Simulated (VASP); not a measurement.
# LaSb under strain, part 2 of 4

How does the pressure of LaSb answer to a change of volume? The bands are shown for each cell. All runs use LDA. Left out of this account: at least 1 further run (self-consistent run: a reference on another mesh). The start is a cell from a database of measured crystal structures.

VASP 6.6.1; LDA; plane waves and PAW (La, Sb).

Still holding for the runs below: Spin-orbit coupling is off here; it can split and shift levels that hold much weight on La and Sb by tenths of an eV or more.

So far, pressure (GPa): step 2 (bands, cell as listed) -2.26.

## 3. Bands, volume times 1.04

The cell is expanded evenly, with fractional positions held.

The input, INCAR:

```
SYSTEM = LaSb
PREC = Accurate
ENCUT = 400
EDIFF = 1E-06
NELM = 100
ISMEAR = -1
SIGMA = 0.05
LREAL = .FALSE.
ALGO = Normal
GGA = CA
NBANDS = 20
LASPH = .TRUE.
LORBIT = 11
LWAVE = .FALSE.
LCHARG = .FALSE.
KPAR = 2
```

The input, POSCAR:

```
LaSb
1.0
    0.0000000000      3.2877022654      3.2877022654
    3.2877022654      0.0000000000      3.2877022654
    3.2877022654      3.2877022654      0.0000000000
La Sb
1 1
Direct
    0.0000000000      0.0000000000      0.0000000000
    0.5000000000      0.5000000000      0.5000000000
```

The input, KPOINTS:

```
Automatic mesh
0
Gamma
10 10 10
0 0 0
```

The input, KPOINTS_OPT:

```
Line mode
16
Line-mode
Reciprocal
  0.00000000   0.00000000   0.00000000 GAMMA
  0.50000000   0.00000000   0.50000000 X

  0.50000000   0.00000000   0.50000000 X
  0.50000000   0.25000000   0.75000000 W

  0.50000000   0.25000000   0.75000000 W
  0.37500000   0.37500000   0.75000000 K

  0.37500000   0.37500000   0.75000000 K
  0.00000000   0.00000000   0.00000000 GAMMA

  0.00000000   0.00000000   0.00000000 GAMMA
  0.50000000   0.50000000   0.50000000 L

  0.50000000   0.50000000   0.50000000 L
  0.62500000   0.25000000   0.62500000 U

  0.62500000   0.25000000   0.62500000 U
  0.50000000   0.25000000   0.75000000 W

  0.50000000   0.25000000   0.75000000 W
  0.50000000   0.50000000   0.50000000 L

  0.50000000   0.50000000   0.50000000 L
  0.37500000   0.37500000   0.75000000 K

  0.62500000   0.25000000   0.62500000 U
  0.50000000   0.00000000   0.50000000 X
```

The projector-augmented-wave data sets are La and Sb (LDA family, release 64).

Started as:

```
mpirun -np 2 vasp_std
```

What it wrote:

```text
[... set-up lines as in an earlier step ...]
 entering main loop
       N       E                     dE             d eps       ncg     rms          rms(c)
DAV:   1     0.114148966319E+03    0.11415E+03   -0.44090E+03  1936   0.741E+02
DAV:   2     0.125966416958E+01   -0.11289E+03   -0.97974E+02  2164   0.152E+02
DAV:   3    -0.119783522000E+02   -0.13238E+02   -0.12751E+02  2264   0.676E+01
DAV:   4    -0.129551118593E+02   -0.97676E+00   -0.97072E+00  3176   0.164E+01
DAV:   5    -0.129648789510E+02   -0.97671E-02   -0.97618E-02  2604   0.156E+00    0.347E+00
DAV:   6    -0.128572570697E+02    0.10762E+00   -0.12528E-01  2484   0.133E+00    0.211E+00
DAV:   7    -0.128382771646E+02    0.18980E-01   -0.53429E-02  2560   0.999E-01    0.778E-01
DAV:   8    -0.128373634445E+02    0.91372E-03   -0.52039E-03  2988   0.490E-01    0.987E-02
DAV:   9    -0.128371923613E+02    0.17108E-03   -0.58528E-04  2836   0.271E-01    0.338E-02
DAV:  10    -0.128371844135E+02    0.79478E-05   -0.93575E-05  2828   0.459E-02    0.221E-02
DAV:  11    -0.128371878958E+02   -0.34823E-05   -0.12067E-05  3084   0.222E-02    0.465E-03
DAV:  12    -0.128371875926E+02    0.30320E-06   -0.19926E-06  2652   0.139E-02
   1 F= -.12837188E+02 E0= -.12836292E+02  d E =-.179103E-02
 Start KPOINTS_OPT (optional k-point list driver)
k-point batch [1-47\160]
       N       E                     dE             ncg
DAV:   1     0.171820059793E+04   -0.15459E+05     1920
DAV:   2    -0.345099458248E+04   -0.51692E+04     2272
DAV:   3    -0.404211786644E+04   -0.59112E+03     2252
DAV:   4    -0.408296728242E+04   -0.40849E+02     3188
DAV:   5    -0.408364601628E+04   -0.67873E+00     2548
DAV:   6    -0.408367954753E+04   -0.33531E-01     3272
DAV:   7    -0.408367998447E+04   -0.43694E-03     2472
DAV:   8    -0.408368001687E+04   -0.32395E-04     2700
DAV:   9    -0.408368001734E+04   -0.47088E-06     1516
[...]
k-point batch [142-160\160]
       N       E                     dE             ncg
DAV:   1     0.115663374057E+05   -0.76666E+04      784
DAV:   2     0.955653446707E+04   -0.20098E+04      904
DAV:   3     0.930233296312E+04   -0.25420E+03      888
DAV:   4     0.928586943561E+04   -0.16464E+02     1312
DAV:   5     0.928566696652E+04   -0.20247E+00     1052
DAV:   6     0.928564418478E+04   -0.22782E-01     1280
DAV:   7     0.928564403716E+04   -0.14762E-03     1040
DAV:   8     0.928564402636E+04   -0.10801E-04     1156
DAV:   9     0.928564402624E+04   -0.12359E-06      608
```

The job ended after 32 s (2 MPI ranks of Intel Xeon 6975P-C (Granite Rapids), shared host; peak memory 0.4 GiB; 60 s of CPU time).

From OUTCAR (step 3):

```text
  LATTYP: Found a face centered cubic cell.
 ALAT       =     6.5754045308

The static configuration has the point symmetry O_h .

 Found     47 irreducible k-points:

   ENCUT  =  400.0 eV  29.40 Ry    5.42 a.u.   7.58  7.58  7.58*2*pi/ulx,y,z

   NELECT =      16.0000    total number of electrons

 E-fermi :   6.1529

 k-point     1 :       0.0000    0.0000    0.0000
  band No.  band energies     occupation
      1     -26.3600      2.00000
      2     -10.0050      2.00000
      3     -10.0050      2.00000
      4     -10.0050      2.00000
      5      -2.7025      2.00000
      6       6.3215      0.06642
      7       6.3215      0.06642
      8       6.3215      0.06642
      9       7.4095      0.00000
     10       7.4095      0.00000
    ...

 k-point     2 :       0.1000    0.0000    0.0000
  band No.  band energies     occupation
    ...
      4     -10.0062      2.00000
      5      -2.6045      2.00000
      6       5.8007      1.99826
      7       6.0165      1.87736
      8       6.0165      1.87736
      9       7.4161      0.00000
     10       7.5109      0.00000
     11       7.5109      0.00000
     12       7.9616      0.00000
     13       8.0956      0.00000
    ...

  Total       -1.8224466     -1.8224466     -1.8224466      0.0000000      0.0000000     -0.0000000
  in kB      -41.0826029    -41.0826029    -41.0826029      0.0000000      0.0000000     -0.0000000
  external PRESSURE =     -41.0826029 kB  Pullay stress =       0.0000000 kB

  energy-cutoff  :      400.00
  volume of cell :       71.07
      direct lattice vectors                 reciprocal lattice vectors
     0.000000000  3.287702265  3.287702265    -0.152081898  0.152081898  0.152081898
     3.287702265  0.000000000  3.287702265     0.152081898 -0.152081898  0.152081898
     3.287702265  3.287702265  0.000000000     0.152081898  0.152081898 -0.152081898

 POSITION                                       TOTAL-FORCE (eV/Angst)
 -----------------------------------------------------------------------------------
      0.00000      0.00000      0.00000         0.000000     -0.000000      0.000000
      3.28770      3.28770      3.28770        -0.000000      0.000000     -0.000000
 -----------------------------------------------------------------------------------
    total drift:                               -0.000000      0.000000      0.000000

  FREE ENERGIE OF THE ION-ELECTRON SYSTEM (eV)
  ---------------------------------------------------
  free  energy   TOTEN  =       -12.8371875926 eV

  energy  without entropy=      -12.8353965645  energy(sigma->0) =      -12.83629208

 total charge
# of ion       s       p       d       f       tot
--------------------------------------------------
    1        2.027   5.638   0.658   0.131   8.455
    2        1.135   1.409   0.009   0.000   2.552
--------------------------------------------------
tot          3.162   7.047   0.667   0.131  11.007

[... 4 parts as in an earlier step ...]

[... 6 further parts left out ...]
```

Numbers from this step:

- free energy (TOTEN): -12.84 eV
- energy at zero smearing: -12.84 eV
- Fermi energy: 6.153 eV
- pressure: -4.108 GPa

The electronic bands at the labelled points (eV, zero at the Fermi level; # counts the bands kept in this run):

| point | #1 | #2 | #3 | #4 | #5 | #6 | #7 | #8 |
| --- | --- | --- | --- | --- | --- | --- | --- | --- |
| Γ | -8.86 | 0.17 | 0.17 | 0.17 | 1.26 | 1.26 | 1.26 | 1.71 |
| 0.53 of the way | -8.31 | -2.07 | -0.34 | -0.34 | 0.29 | 1.85 | 1.85 | 1.86 |
| X | -8.31 | -1.48 | -0.30 | -0.30 | -0.19 | 1.85 | 1.88 | 1.92 |
| 0.53 of the way | -8.17 | -1.47 | -1.15 | -1.01 | 0.82 | 1.81 | 1.88 | 1.91 |
| W | -8.05 | -1.69 | -1.35 | -1.35 | 1.55 | 1.55 | 1.89 | 1.89 |
| 0.47 of the way | -8.06 | -1.74 | -1.43 | -1.15 | 1.25 | 1.73 | 1.88 | 1.90 |
| K | -8.07 | -1.79 | -1.45 | -0.97 | 0.98 | 1.82 | 1.83 | 1.91 |
| 0.47 of the way | -8.11 | -2.27 | -1.30 | -0.94 | 1.50 | 1.62 | 1.81 | 1.90 |
| Γ | -8.86 | 0.17 | 0.17 | 0.17 | 1.26 | 1.26 | 1.26 | 1.71 |
| 0.47 of the way | -8.37 | -1.63 | -0.85 | -0.85 | 1.31 | 1.63 | 1.63 | 1.95 |
| L | -7.66 | -3.12 | -1.56 | -1.56 | 1.63 | 1.80 | 1.80 | 1.96 |
| 0.53 of the way | -7.84 | -2.63 | -1.46 | -1.35 | 1.53 | 1.76 | 1.80 | 1.93 |
| U | -8.07 | -1.79 | -1.45 | -0.97 | 0.98 | 1.82 | 1.83 | 1.91 |
| 0.47 of the way | -8.06 | -1.75 | -1.43 | -1.12 | 1.20 | 1.74 | 1.87 | 1.91 |
| W | -8.05 | -1.69 | -1.35 | -1.35 | 1.55 | 1.55 | 1.89 | 1.89 |
| 0.47 of the way | -7.88 | -2.49 | -1.42 | -1.33 | 1.58 | 1.66 | 1.84 | 1.92 |
| L | -7.66 | -3.12 | -1.56 | -1.56 | 1.63 | 1.80 | 1.80 | 1.96 |
| 0.47 of the way | -7.81 | -2.74 | -1.47 | -1.39 | 1.57 | 1.76 | 1.80 | 1.93 |
| K | -8.07 | -1.79 | -1.45 | -0.97 | 0.98 | 1.82 | 1.83 | 1.91 |
| jump to U | -8.07 | -1.79 | -1.45 | -0.97 | 0.98 | 1.82 | 1.83 | 1.91 |
| 0.47 of the way | -8.23 | -1.48 | -1.04 | -0.55 | 0.39 | 1.84 | 1.87 | 1.92 |
| X | -8.31 | -1.48 | -0.30 | -0.30 | -0.19 | 1.85 | 1.88 | 1.92 |

Of the projections kept (La, Sb), the largest for each band there, as a share of the weight inside these atoms' spheres; weight between the spheres isn't counted:

```csv
point,#1,#2,#3,#4,#5,#6,#7,#8
Γ,Sb 0.95,Sb 0.53,Sb 0.53,Sb 0.53,La 0.95,La 0.95,La 0.95,La 1.00
X,Sb 0.94,Sb 0.74,Sb 0.67,Sb 0.67,La 0.94,La 1.00,La 1.00,La 1.00
W,Sb 0.92,Sb 0.62,Sb 0.64,Sb 0.64,La 0.96,La 0.96,La 1.00,La 1.00
K,Sb 0.92,Sb 0.62,Sb 0.68,Sb 0.61,La 0.89,La 1.00,La 0.99,La 1.00
Γ,Sb 0.95,Sb 0.53,Sb 0.53,Sb 0.53,La 0.95,La 0.95,La 0.95,La 1.00
L,Sb 0.89,Sb 0.64,Sb 0.55,Sb 0.55,La 0.99,La 1.00,La 1.00,La 1.00
```

 The pressure is -4.11 GPa.

Between step 2 and this run (cell volume +4.0 %) the value for the pressure moves from -2.26 GPa to -4.11 GPa.

## 4. Bands, volume times 1.08

The cell is expanded evenly, with fractional positions held.

INCAR is that of step 3.

The input, POSCAR:

```
LaSb
1.0
    0.0000000000      3.3293231682      3.3293231682
    3.3293231682      0.0000000000      3.3293231682
    3.3293231682      3.3293231682      0.0000000000
La Sb
1 1
Direct
    0.0000000000      0.0000000000      0.0000000000
    0.5000000000      0.5000000000      0.5000000000
```

KPOINTS is that of step 3.

KPOINTS_OPT is that of step 3.

Started as:

```
mpirun -np 2 vasp_std
```

What it wrote:

```text
[... set-up lines as in an earlier step ...]
 entering main loop
       N       E                     dE             d eps       ncg     rms          rms(c)
DAV:   1     0.112024337134E+03    0.11202E+03   -0.44213E+03  1912   0.741E+02
DAV:   2     0.127400320628E+01   -0.11075E+03   -0.95320E+02  2200   0.149E+02
DAV:   3    -0.119129588531E+02   -0.13187E+02   -0.12685E+02  2264   0.663E+01
DAV:   4    -0.128750629473E+02   -0.96210E+00   -0.95489E+00  3236   0.161E+01
DAV:   5    -0.128913645462E+02   -0.16302E-01   -0.16288E-01  2468   0.169E+00    0.337E+00
DAV:   6    -0.127735175656E+02    0.11785E+00   -0.15525E-01  2728   0.150E+00    0.204E+00
DAV:   7    -0.127550824522E+02    0.18435E-01   -0.52679E-02  2568   0.103E+00    0.813E-01
DAV:   8    -0.127542617168E+02    0.82074E-03   -0.43951E-03  2988   0.471E-01    0.953E-02
DAV:   9    -0.127540784647E+02    0.18325E-03   -0.53311E-04  2668   0.256E-01    0.330E-02
DAV:  10    -0.127540775314E+02    0.93334E-06   -0.10124E-04  3104   0.492E-02    0.253E-02
DAV:  11    -0.127540796112E+02   -0.20798E-05   -0.11280E-05  2984   0.176E-02    0.336E-03
DAV:  12    -0.127540793662E+02    0.24501E-06   -0.25262E-06  2844   0.134E-02
   1 F= -.12754079E+02 E0= -.12753187E+02  d E =-.178390E-02
 Start KPOINTS_OPT (optional k-point list driver)
k-point batch [1-47\160]
       N       E                     dE             ncg
DAV:   1     0.138965852110E+04   -0.15814E+05     1932
DAV:   2    -0.373318385381E+04   -0.51228E+04     2316
DAV:   3    -0.432977196284E+04   -0.59659E+03     2268
DAV:   4    -0.437074111639E+04   -0.40969E+02     3124
DAV:   5    -0.437142948583E+04   -0.68837E+00     2580
DAV:   6    -0.437147475243E+04   -0.45267E-01     3180
DAV:   7    -0.437147512771E+04   -0.37528E-03     2540
DAV:   8    -0.437147515224E+04   -0.24528E-04     2700
DAV:   9    -0.437147515257E+04   -0.32697E-06     1492
[...]
k-point batch [142-160\160]
       N       E                     dE             ncg
DAV:   1     0.111614083597E+05   -0.78601E+04      768
DAV:   2     0.908273648988E+04   -0.20787E+04      948
DAV:   3     0.882282163901E+04   -0.25991E+03      896
DAV:   4     0.880656663687E+04   -0.16255E+02     1296
DAV:   5     0.880621394902E+04   -0.35269E+00     1020
DAV:   6     0.880619784022E+04   -0.16109E-01     1320
DAV:   7     0.880619741628E+04   -0.42394E-03     1008
DAV:   8     0.880619739922E+04   -0.17067E-04     1140
DAV:   9     0.880619739894E+04   -0.27724E-06      592
```

Elapsed: 25 s, on 2 MPI ranks; peak memory 0.42 GiB; 48 s of CPU time.

From OUTCAR (step 4):

```text
  LATTYP: Found a face centered cubic cell.
 ALAT       =     6.6586463364

The static configuration has the point symmetry O_h .

 Found     47 irreducible k-points:

   dimension x,y,z NGX =    32 NGY =   32 NGZ =   32
   dimension x,y,z NGXF=    64 NGYF=   64 NGZF=   64

   ENCUT  =  400.0 eV  29.40 Ry    5.42 a.u.   7.68  7.68  7.68*2*pi/ulx,y,z

   NELECT =      16.0000    total number of electrons

 E-fermi :   5.8197

 k-point     1 :       0.0000    0.0000    0.0000
  band No.  band energies     occupation
      1     -26.8250      2.00000
      2     -10.4598      2.00000
      3     -10.4598      2.00000
      4     -10.4598      2.00000
      5      -2.9511      2.00000
      6       5.9570      0.12052
      7       5.9570      0.12052
      8       5.9570      0.12052
      9       7.0653      0.00000
     10       7.0653      0.00000
    ...

 k-point     2 :       0.1000    0.0000    0.0000
  band No.  band energies     occupation
    ...
      4     -10.4609      2.00000
      5      -2.8618      2.00000
      6       5.4538      1.99867
      7       5.6720      1.90082
      8       5.6720      1.90082
      9       7.0522      0.00000
     10       7.1546      0.00000
     11       7.1546      0.00000
     12       7.5111      0.00000
     13       7.6520      0.00000
    ...

  Total       -2.5756275     -2.5756275     -2.5756275      0.0000000      0.0000000      0.0000000
  in kB      -55.9108087    -55.9108087    -55.9108087      0.0000000      0.0000000      0.0000000
  external PRESSURE =     -55.9108087 kB  Pullay stress =       0.0000000 kB

  energy-cutoff  :      400.00
  volume of cell :       73.81
      direct lattice vectors                 reciprocal lattice vectors
     0.000000000  3.329323168  3.329323168    -0.150180675  0.150180675  0.150180675
     3.329323168  0.000000000  3.329323168     0.150180675 -0.150180675  0.150180675
     3.329323168  3.329323168  0.000000000     0.150180675  0.150180675 -0.150180675

 POSITION                                       TOTAL-FORCE (eV/Angst)
 -----------------------------------------------------------------------------------
      0.00000      0.00000      0.00000        -0.000000     -0.000000      0.000000
      3.32932      3.32932      3.32932         0.000000      0.000000     -0.000000
 -----------------------------------------------------------------------------------
    total drift:                                0.000000     -0.000000     -0.000000

  FREE ENERGIE OF THE ION-ELECTRON SYSTEM (eV)
  ---------------------------------------------------
  free  energy   TOTEN  =       -12.7540793662 eV

  energy  without entropy=      -12.7522954690  energy(sigma->0) =      -12.75318742

 total charge
# of ion       s       p       d       f       tot
--------------------------------------------------
    1        2.026   5.637   0.631   0.131   8.425
    2        1.134   1.393   0.008   0.000   2.534
--------------------------------------------------
tot          3.160   7.030   0.639   0.131  10.960

[... 3 parts as in an earlier step ...]

[... 6 further parts left out ...]
```

Numbers from this step:

| Item | Value |
| --- | --- |
| free energy (TOTEN) | -12.75 eV |
| energy at zero smearing | -12.75 eV |
| Fermi energy | 5.820 eV |
| pressure | -5.591 GPa |

The electronic bands at the labelled points (eV, zero at the Fermi level; # counts the bands kept in this run):

```
          point     #1     #2     #3     #4     #5    #6    #7    #8
              Γ  -8.77   0.14   0.14   0.14   1.25  1.25  1.25  1.60
0.47 of the way  -8.33  -1.91  -0.32  -0.32   0.45  1.70  1.70  1.75
              X  -8.24  -1.50  -0.33  -0.33  -0.13  1.72  1.75  1.78
0.53 of the way  -8.12  -1.48  -1.14  -0.99   0.80  1.68  1.75  1.78
              W  -8.02  -1.65  -1.35  -1.35   1.47  1.47  1.76  1.76
0.47 of the way  -8.03  -1.71  -1.43  -1.14   1.20  1.62  1.74  1.77
              K  -8.03  -1.76  -1.46  -0.96   0.96  1.70  1.71  1.78
0.47 of the way  -8.09  -2.21  -1.26  -0.92   1.42  1.55  1.69  1.77
              Γ  -8.77   0.14   0.14   0.14   1.25  1.25  1.25  1.60
0.47 of the way  -8.33  -1.61  -0.83  -0.83   1.26  1.55  1.55  1.81
              L  -7.69  -3.03  -1.50  -1.50   1.53  1.68  1.68  1.82
0.47 of the way  -7.81  -2.67  -1.44  -1.35   1.48  1.64  1.68  1.80
              U  -8.03  -1.76  -1.46  -0.96   0.96  1.70  1.71  1.78
0.53 of the way  -8.03  -1.71  -1.43  -1.14   1.20  1.62  1.74  1.77
              W  -8.02  -1.65  -1.35  -1.35   1.47  1.47  1.76  1.76
0.53 of the way  -7.84  -2.56  -1.42  -1.33   1.51  1.59  1.70  1.79
              L  -7.69  -3.03  -1.50  -1.50   1.53  1.68  1.68  1.82
0.47 of the way  -7.81  -2.67  -1.44  -1.35   1.48  1.64  1.68  1.80
              K  -8.03  -1.76  -1.46  -0.96   0.96  1.70  1.71  1.78
      jump to U  -8.03  -1.76  -1.46  -0.96   0.96  1.70  1.71  1.78
0.47 of the way  -8.17  -1.49  -1.03  -0.57   0.40  1.72  1.74  1.78
              X  -8.24  -1.50  -0.33  -0.33  -0.13  1.72  1.75  1.78
```

Of the projections kept (La, Sb), the largest for each band there, as a share of the weight inside these atoms' spheres; weight between the spheres isn't counted:

```csv
point,#1,#2,#3,#4,#5,#6,#7,#8
Γ,Sb 0.95,Sb 0.52,Sb 0.52,Sb 0.52,La 0.95,La 0.95,La 0.95,La 1.00
X,Sb 0.94,Sb 0.75,Sb 0.67,Sb 0.67,La 0.94,La 1.00,La 1.00,La 1.00
W,Sb 0.93,Sb 0.63,Sb 0.65,Sb 0.65,La 0.97,La 0.97,La 1.00,La 1.00
K,Sb 0.93,Sb 0.63,Sb 0.69,Sb 0.61,La 0.91,La 1.00,La 0.99,La 1.00
Γ,Sb 0.95,Sb 0.52,Sb 0.52,Sb 0.52,La 0.95,La 0.95,La 0.95,La 1.00
L,Sb 0.91,Sb 0.64,Sb 0.56,Sb 0.56,La 0.99,La 1.00,La 1.00,La 1.00
```

 The pressure is -5.59 GPa.

Between step 2 and this run (cell volume +8.0 %) the value for the pressure moves from -2.26 GPa to -5.59 GPa.

(Part 2 of 4 ends here.)

[Lines on the potential files, build, host, timing and source positions are cut from VASP's logs without a mark.]

[Logs are printed without paths, hosts, clocks, repeated set-up lines and the standing remarks that a program may print on its own settings, such as how far it seeks lower states.]

[Hosts, paths, dates, database ids (printed as entryN), source tags and the programs' standing remarks are cut or masked in the printed files.]

[A measured line is paired with the nearest computed mode of its activity, which favours agreement.]

[In band tables of VASP the shares of atoms and orbitals are scaled to a sum of 1 inside the atoms' spheres.]
